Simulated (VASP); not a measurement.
# YTe (Fm-3m) in VASP: a series of runs, part 2 of 2

VASP 6.6.1. Earlier steps stand in the parts before.

### 4 Electric field gradients, PBEsol (30.00 Å³/atom)

This run uses another cell than the first one, of 30.00 Å³/atom.

The input, INCAR:

```
PREC     = Accurate       # precision mode
ENCUT    = 520            # plane-wave cutoff, eV
EDIFF    = 1E-8           # SCF threshold, eV
ISMEAR   = -1             # smearing method
SIGMA    = 0.05           # smearing width, eV
LREAL    = False          # projectors in reciprocal space
LASPH    = True           # aspherical terms in the spheres
NELM     = 100            # most SCF steps
ALGO     = Normal         # electronic algorithm
ISIF     = 2              # what is computed and relaxed
LWAVE    = False          # write WAVECAR
LCHARG   = False          # write CHGCAR
GGA      = PS             # functional
LEFG     = True         
NBANDS   = 16             # bands
```

The input, KPOINTS:

```
Automatic mesh
0
Gamma
  12 12 12
```

The input, POSCAR:

```
YTe
1.0
    0.0000000000      3.1072700763      3.1072700763
    3.1072700763      0.0000000000      3.1072700763
    3.1072700763      3.1072700763      0.0000000000
Y Te
1 1
Direct
    0.0000000000      0.0000000000      0.0000000000
    0.5000000000      0.5000000000      0.5000000000
```

Potentials or basis: VASP PAW PBE potentials, release 64 (Y_sv, Te).

Run with:

```
$ cat potpaw_PBE.64/Y_sv/POTCAR potpaw_PBE.64/Te/POTCAR > POTCAR
$ mpirun -np 1 vasp_std > vasp.out
```

OUTCAR:

```text
PREC = Accurate
   ENCUT = 520
   EDIFF = 1E-8
   ISMEAR = -1
   LREAL = False
   LASPH = True
   NELM = 100
   ISIF = 2
   GGA = PS

 ion  position               nearest neighbor table
   1  0.000  0.000  0.000-   2 3.11   2 3.11   2 3.11   2 3.11   2 3.11   2 3.11
   2  0.500  0.500  0.500-   1 3.11   1 3.11   1 3.11   1 3.11   1 3.11   1 3.11

  LATTYP: Found a face centered cubic cell.
 ALAT       =     6.2145401526

  Lattice vectors:

 A1 = (   0.0000000000,   3.1072700763,   3.1072700763)
 A2 = (   3.1072700763,   0.0000000000,   3.1072700763)
 A3 = (   3.1072700763,   3.1072700763,   0.0000000000)

Analysis of symmetry for initial positions (statically):
=====================================================================
 Subroutine PRICEL returns:
 Original cell was already a primitive cell.

 Routine SETGRP: Setting up the symmetry group for a
 face centered cubic supercell.

 Subroutine GETGRP returns: Found 48 space group operations
 (whereof 48 operations were pure point group operations)
 out of a pool of 48 trial point group operations.

The static configuration has the point symmetry O_h .

Analysis of symmetry for dynamics (positions and initial velocities):
=====================================================================
 Subroutine PRICEL returns:
 Original cell was already a primitive cell.

 Routine SETGRP: Setting up the symmetry group for a
 face centered cubic supercell.

 Subroutine GETGRP returns: Found 48 space group operations
 (whereof 48 operations were pure point group operations)
 out of a pool of 48 trial point group operations.

The dynamic configuration has the point symmetry O_h .

[... 149 lines left out ...]
 cond. band min:       6.4311566254   @ k =  -0.0833   0.0833   0.0000
 fundamental gap:      0.0314594624
 Fermi energy:         6.4101265755

 k-point     1 :       0.0000    0.0000    0.0000
  band No.  band energies     occupation
      1     -37.4669      2.00000
      2     -17.4640      2.00000
      3     -17.4640      2.00000
      4     -17.4640      2.00000
      5      -6.6637      2.00000
      6       4.1503      2.00000
[... 433 lines left out ...]
      3     -17.4879      2.00000
      4     -17.4732      2.00000
      5      -5.7056      2.00000
      6       0.5662      2.00000
[... 8 lines left out ...]
     15      12.1095      0.00000
     16      12.4480      0.00000

 [... further k-points ...]
[... 5 lines left out ...]
  --------------------------------------------------------------------------------------
  -------------------------------------------------------------------------------------
  Total       -1.4517788     -1.4517788     -1.4517788      0.0000000      0.0000000      0.0000000
  in kB      -38.7653775    -38.7653775    -38.7653775      0.0000000      0.0000000      0.0000000
  external PRESSURE =     -38.7653775 kB  Pullay stress =       0.0000000 kB

 VOLUME and BASIS-vectors are now :
 -----------------------------------------------------------------------------
  energy-cutoff  :      520.00
  volume of cell :       60.00
      direct lattice vectors                 reciprocal lattice vectors
     0.000000000  3.107270076  3.107270076    -0.160912952  0.160912952  0.160912952
     3.107270076  0.000000000  3.107270076     0.160912952 -0.160912952  0.160912952
     3.107270076  3.107270076  0.000000000     0.160912952  0.160912952 -0.160912952

 POSITION                                       TOTAL-FORCE (eV/Angst)
 -----------------------------------------------------------------------------------
      0.00000      0.00000      0.00000         0.000000      0.000000      0.000000
      3.10727      3.10727      3.10727         0.000000      0.000000     -0.000000
 -----------------------------------------------------------------------------------
    total drift:                                0.000000      0.000000      0.000000

  FREE ENERGIE OF THE ION-ELECTRON SYSTEM (eV)
  ---------------------------------------------------
  free  energy   TOTEN  =       -13.0499925861 eV

  energy  without entropy=      -13.0422966331  energy(sigma->0) =      -13.04614461

 Electric field gradients (V/A^2)
---------------------------------------------------------------------
 ion       V_xx      V_yy      V_zz      V_xy      V_xz      V_yz
---------------------------------------------------------------------
   1      -0.000     0.000     0.000     0.000     0.000     0.000
   2      -0.000    -0.000     0.000     0.000     0.000     0.000
---------------------------------------------------------------------

 Electric field gradients after diagonalization (V/A^2)
 (convention: |V_zz| > |V_xx| > |V_yy|)
----------------------------------------------------------------------
 ion       V_xx      V_yy      V_zz     asymmetry (V_yy - V_xx)/ V_zz
----------------------------------------------------------------------
   1      -0.000    -0.000     0.000       0.000
   2      -0.000    -0.000     0.000       0.000
----------------------------------------------------------------------

           NMR quadrupolar parameters

 Cq : quadrupolar parameter    Cq=e*Q*V_zz/h
 eta: asymmetry parameters     (V_yy - V_xx)/ V_zz
 Q  : nuclear electric quadrupole moment in mb (millibarn)
----------------------------------------------------------------------
 ion       Cq(MHz)       eta       Q (mb)
----------------------------------------------------------------------
   1       0.000       0.000       1.000
   2       0.000       0.000       1.000
----------------------------------------------------------------------
```

OSZICAR:

```text
N       E                     dE             d eps       ncg     rms          rms(c)
DAV:   1     0.541699201275E+02    0.54170E+02   -0.74864E+03  2304   0.930E+02
DAV:   2    -0.104336208266E+02   -0.64604E+02   -0.61149E+02  3056   0.188E+02
DAV:   3    -0.135148651351E+02   -0.30812E+01   -0.30577E+01  3232   0.308E+01
DAV:   4    -0.136074019097E+02   -0.92537E-01   -0.92476E-01  3104   0.533E+00
DAV:   5    -0.136088871781E+02   -0.14853E-02   -0.14852E-02  3112   0.625E-01    0.205E+01
DAV:   6    -0.131219346995E+02    0.48695E+00   -0.64029E-01  2680   0.435E+00    0.149E+01
DAV:   7    -0.130675945341E+02    0.54340E-01   -0.46014E-01  3112   0.368E+00    0.347E+00
DAV:   8    -0.130509002346E+02    0.16694E-01   -0.11228E-01  2544   0.195E+00    0.335E-01
DAV:   9    -0.130501735129E+02    0.72672E-03   -0.54220E-03  2840   0.479E-01    0.237E-01
DAV:  10    -0.130499993141E+02    0.17420E-03   -0.59320E-04  2992   0.135E-01    0.176E-01
DAV:  11    -0.130499927933E+02    0.65208E-05   -0.80471E-05  2760   0.669E-02    0.587E-02
DAV:  12    -0.130499927662E+02    0.27118E-07   -0.10300E-05  3016   0.218E-02    0.430E-02
DAV:  13    -0.130499928596E+02   -0.93406E-07   -0.56024E-06  3776   0.139E-02    0.180E-02
DAV:  14    -0.130499927478E+02    0.11185E-06   -0.60058E-07  3048   0.499E-03    0.560E-03
DAV:  15    -0.130499926067E+02    0.14110E-06   -0.10120E-07  3144   0.174E-03    0.144E-03
DAV:  16    -0.130499925808E+02    0.25903E-07   -0.59333E-09  2144   0.338E-04    0.624E-04
DAV:  17    -0.130499925861E+02   -0.52664E-08   -0.94793E-10  1456   0.172E-04
   1 F= -.13049993E+02 E0= -.13046145E+02  d E =-.769595E-02
```

Run time: 2.3 min. Hardware: 1 thread of Intel Xeon 8259CL, shared host; peak memory 0.27 GiB.

Results:

| Property | Result |
| --- | --- |
| Free energy | -13.0500 eV |
| Pressure | -3.9 GPa |
| Band gap on the k mesh | zero (an odd number of electrons rules out a gap without spin polarisation) |
| Largest electric field gradient by atom | under 0.05 V/Å² on every atom |

Levels at points of the mesh, in eV from the Fermi level:
```
           k point  band 6  band 7  band 8  band 9  band 10  band 11  band 12  band 13
(0.00, 0.00, 0.00)   -2.26   -2.26   -2.26   -0.25    -0.25    -0.25     0.30     0.30
(0.50, 0.00, 0.00)   -6.17   -4.05   -4.05    1.44     1.64     1.64     1.75     4.34
(0.50, 0.50, 0.00)   -5.05   -3.34   -3.34   -1.80     1.15     1.19     2.36     2.36
```

Caveat: the cell stands under tension; the PAW data sets were made with another functional, which shifts forces and pressure a little; spin-orbit coupling is left out, which moves the levels of the heavy elements.

The gap in the log of VASP goes by the Fermi energy; the results here count the filled bands.